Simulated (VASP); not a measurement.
# MoS2 in VASP: single point with HSE06

Aim: the single point of MoS2 with HSE06.

All numbers are computed with VASP 6.6.1; they aren't measurements. Logs are shortened: lines on timing, memory, paths and dates and some standing lists are left out, and cuts for length are marked.

## Step 1: The cell of the first run

The cell holds a slab with vacuum, 3 atoms: a = 3.185 Å, b = 3.185 Å, c = 18.130 Å, α = 90.00°, β = 90.00°, γ = 120.00°.

## Step 2: Single point, HSE06

Input file POSCAR:

```
MoS2
1.0
    3.1846816008      0.0000000029      0.0000000000
   -1.5923408029      2.7580151678      0.0000000000
    0.0000000000      0.0000000000     18.1300000000
Mo S
1 2
Direct
    0.0000000000      0.0000000000      0.5000000000
    0.3333333333      0.6666666667      0.4138133709
    0.3333333333      0.6666666667      0.5861866291
```

Input file INCAR.step1:

```
PREC     = Accurate       # precision mode
ENCUT    = 520            # plane-wave cutoff, eV
EDIFF    = 1E-5           # SCF threshold, eV
ISMEAR   = 0              # smearing method
SIGMA    = 0.01           # smearing width, eV
LREAL    = False          # projectors in reciprocal space
LASPH    = True           # aspherical terms in the spheres
NELM     = 100            # most SCF steps
ALGO     = Normal         # electronic algorithm
ISIF     = 2              # what is computed and relaxed
LWAVE    = True           # write WAVECAR
NBANDS   = 20             # bands
GGA      = PE             # functional
LUSENCCL = False
```

Input file INCAR.step2:

```
PREC     = Accurate       # precision mode
ENCUT    = 520            # plane-wave cutoff, eV
EDIFF    = 1E-6           # SCF threshold, eV
ISMEAR   = 0              # smearing method
SIGMA    = 0.01           # smearing width, eV
LREAL    = False          # projectors in reciprocal space
LASPH    = True           # aspherical terms in the spheres
NELM     = 100            # most SCF steps
ALGO     = Normal         # electronic algorithm
ISIF     = 2              # what is computed and relaxed
LWAVE    = False          # write WAVECAR
LCHARG   = True           # write CHGCAR
GGA      = PE             # functional
LHFCALC  = True           # exact exchange
HFSCREEN = 0.2079         # screening, 1/A
PRECFOCK = Normal       
LELF     = True           # ELF
LVHAR    = True         
NBANDS   = 20             # bands
ISTART   = 1            
LUSENCCL = False
```

Input file KPOINTS:

```
Automatic mesh
0
Gamma
  6 6 1
```

Potentials or basis: VASP PAW PBE potentials, release 64 (Mo_sv, S).

Command:

```sh
$ cat potpaw_PBE.64/Mo_sv/POTCAR potpaw_PBE.64/S/POTCAR > POTCAR
$ cp INCAR.step1 INCAR
$ mpirun -np 1 vasp_std > vasp.out
$ cp INCAR.step2 INCAR
$ mpirun -np 1 vasp_std > vasp.out
```

OUTCAR:

```text
PREC = Accurate
   ENCUT = 520
   EDIFF = 1E-6
   ISMEAR = 0
   LREAL = False
   LASPH = True
   NELM = 100
   ISIF = 2
   GGA = PE
   LHFCALC = True
   HFSCREEN = 0.2079
   PRECFOCK = Normal
   ISTART = 1

 ion  position               nearest neighbor table
   1  0.000  0.000  0.500-   2 2.41   3 2.41   2 2.41   3 2.41   2 2.41   3 2.41
   2  0.333  0.667  0.414-   1 2.41   1 2.41   1 2.41
   3  0.333  0.667  0.586-   1 2.41   1 2.41   1 2.41

  LATTYP: Found a hexagonal cell.
 ALAT       =     3.1846816008
 C/A-ratio  =     5.6928767998

  Lattice vectors:

 A1 = (   3.1846816008,   0.0000000029,   0.0000000000)
 A2 = (  -1.5923408029,   2.7580151678,   0.0000000000)
 A3 = (   0.0000000000,   0.0000000000,  18.1300000000)

Analysis of symmetry for initial positions (statically):
=====================================================================
 Subroutine PRICEL returns:
 Original cell was already a primitive cell.

 Routine SETGRP: Setting up the symmetry group for a
 hexagonal supercell.

 Subroutine GETGRP returns: Found 12 space group operations
 (whereof 12 operations were pure point group operations)
 out of a pool of 24 trial point group operations.

The static configuration has the point symmetry D_3h.

Analysis of symmetry for dynamics (positions and initial velocities):
=====================================================================
 Subroutine PRICEL returns:
 Original cell was already a primitive cell.

 Routine SETGRP: Setting up the symmetry group for a
 hexagonal supercell.

 Subroutine GETGRP returns: Found 12 space group operations
 (whereof 12 operations were pure point group operations)
 out of a pool of 24 trial point group operations.

The dynamic configuration has the point symmetry D_3h.

 Subroutine INISYM returns: Found 12 space group operations
 (whereof 12 operations are pure point group operations),
 and found     1 'primitive' translations

----------------------------------------------------------------------------------------

                                     Primitive cell

  volume of cell :     159.2430

  direct lattice vectors                    reciprocal lattice vectors
[... 73 lines left out ...]
   EDIFFG = 0.1E-04   stopping-criterion for IOM
   NSW    =      0    number of steps for IOM
   IBRION =     -1    ionic relax: 0-MD 1-quasi-New 2-CG
   NFREE  =      0    steps in history (QN), initial steepest desc. (CG)
   ISIF   =      2    stress and relaxation
   ISYM   =      3    0-nonsym 1-usesym 2-fastsym
   POTIM  = 0.5000    time-step for ionic-motion
   TEBEG  =    0.0;   TEEND  =   0.0 temperature during run
   PSTRESS=    0.0 pullay stress
   NELECT =      26.0000    total number of electrons
   NUPDOWN=      -1.0000    fix difference up-down
   EMIN   =  10.00;   EMAX   =-10.00  energy-range for DOS
   EFERMI =   0.00;   METHOD = LEGACY
   ISMEAR =     0;   SIGMA  =   0.01  broadening in eV -4-tet -1-fermi 0-gaus
   EFERMI_NEDOS =   21; number of points for ismear=-14 and -15
   IALGO  =     38    algorithm
   IMIX   =      1    mixing-type and parameters
     AMIX     =   0.40;   BMIX     =  1.00
     AMIX_MAG =   1.60;   BMIX_MAG =  1.00
  volume/ion in A,a.u.               =      53.08       358.21
  Fermi-wavevector in a.u.,A,eV,Ry     =   0.894772  1.690874 10.893058  0.800617
  Thomas-Fermi vector in A             =   2.017020
   LORBIT       =      0    0 simple, 1 ext, 2 COOP (PROOUT), +10 PAW based schemes
   GGA     = PE    functional components
   LHFCALC =     T    Hartree Fock is set to
   PRECFOCK=normal    Normal, Fast or Accurate (Low or Medium for compatibility)
   ENCUT4O =  -1.0   cutoff for four orbital integrals eV
   NKREDX  =     1    reduce k-point grid by
   NKREDY  =     1    reduce k-point grid by
   NKREDZ  =     1    reduce k-point grid by
   AEXX    =    0.2500 exact exchange contribution
   HFSCREEN=    0.2079 screening length (either q_TF or 0.3 A-1)
   HFSCREENC=   0.2079 screening length for correlation (either q_TF or 0.3 A-1)
   ENCUTFOCK=  -1.0 apply spherical cutoff to Coloumb kernel
   IVDW    =     0    specifies the selected vdW correction
   LEPSILON=     F    determine dielectric tensor
   LRPA    =     F    only Hartree local field effects (RPA)
 non-spin polarized calculation
 Gauss-broadening in eV      SIGMA  =   0.01
  energy-cutoff  :      520.00
  volume of cell :      159.24
 maximum number of plane-waves:      4308
 NGX is ok and might be reduce to    24
  NGX = 18; NGY = 18; NGZ =108

 number of electron      25.9999999 magnetization

 Free energy of the ion-electron system (eV)
  ---------------------------------------------------
  ext. energy  EPLUGINS =         0.00000000
  ---------------------------------------------------
  free energy    TOTEN  =       -26.15423449 eV

  energy without entropy =      -26.15423449  energy(sigma->0) =      -26.15423449

 E-fermi :  -1.8037     XC(G=0):  -3.4663

 val. band max:       -2.0428934463   @ k =   0.3333   0.3333   0.0000
 cond. band min:       0.0928423639   @ k =   0.3333   0.3333   0.0000
 fundamental gap:      2.1357358102
 Fermi energy:        -1.8036759431

 k-point     1 :       0.0000    0.0000    0.0000
  band No.  band energies     occupation
      1     -66.9447      2.00000
      2     -39.6622      2.00000
      3     -39.4210      2.00000
      4     -39.4210      2.00000
      5     -17.7186      2.00000
      6     -16.2773      2.00000
[... 150 lines left out ...]
     19       6.5090      0.00000
     20       8.4573      0.00000

------------------------ aborting loop because EDIFF is reached ----------------------------------------

  FORCE on cell =-STRESS in cart. coord.  units (eV):
  Direction    XX          YY          ZZ          XY          YZ          ZX
  --------------------------------------------------------------------------------------
  -------------------------------------------------------------------------------------
  Total       -1.6553081     -1.6553081     -1.7488703     -0.0000000      0.0000000      0.0000000
  in kB      -16.6543984    -16.6543984    -17.5957475     -0.0000000      0.0000000      0.0000000
  external PRESSURE =     -16.9681814 kB  Pullay stress =       0.0000000 kB

 VOLUME and BASIS-vectors are now :
 -----------------------------------------------------------------------------
  energy-cutoff  :      520.00
  volume of cell :      159.24
      direct lattice vectors                 reciprocal lattice vectors
     3.184681601  0.000000003  0.000000000     0.314003133  0.181289794 -0.000000000
    -1.592340803  2.758015168  0.000000000    -0.000000000  0.362579587  0.000000000
     0.000000000  0.000000000 18.130000000     0.000000000 -0.000000000  0.055157198

 POSITION                                       TOTAL-FORCE (eV/Angst)
 -----------------------------------------------------------------------------------
      0.00000      0.00000      9.06500         0.000000      0.000000      0.000000
     -0.00000      1.83868      7.50244         0.000000      0.000000      0.547765
     -0.00000      1.83868     10.62756        -0.000000      0.000000     -0.547765
 -----------------------------------------------------------------------------------
    total drift:                                0.000000     -0.000000      0.000000

  FREE ENERGIE OF THE ION-ELECTRON SYSTEM (eV)
  ---------------------------------------------------
  free  energy   TOTEN  =       -26.1542344916 eV

  energy  without entropy=      -26.1542344916  energy(sigma->0) =      -26.15423449
```

OUTCAR.step1:

```text
PREC = Accurate
   ENCUT = 520
   EDIFF = 1E-5
   ISMEAR = 0
   LREAL = False
[... 368 lines left out ...]
      0.00000      0.00000      9.06500         0.000000      0.000000      0.000000
     -0.00000      1.83868      7.50244        -0.000000      0.000000      0.005102
     -0.00000      1.83868     10.62756        -0.000000     -0.000000     -0.005102
 -----------------------------------------------------------------------------------
    total drift:                                0.000000     -0.000000     -0.000000

  FREE ENERGIE OF THE ION-ELECTRON SYSTEM (eV)
  ---------------------------------------------------
  free  energy   TOTEN  =       -21.8515267391 eV

  energy  without entropy=      -21.8515267391  energy(sigma->0) =      -21.85152674
```

It took 9.7 min on 1 × NVIDIA H100 80GB with 1 thread of AMD EPYC 7R13 (Zen 3), shared host; peak memory 1.3 GiB.

What came out:

| Quantity | Value |
| --- | --- |
| Free energy | -26.1542 eV |
| Largest force | 0.548 eV/Å |
| Band gap on the k mesh | 2.14 eV |

Forces in eV/Å, atoms in the order of the input:
```
Mo   0.000  0.000  0.000
S    0.000  0.000  0.548
S    0.000  0.000 -0.548
```

Caveat: the PAW data sets were made with another functional, which shifts forces and pressure a little.
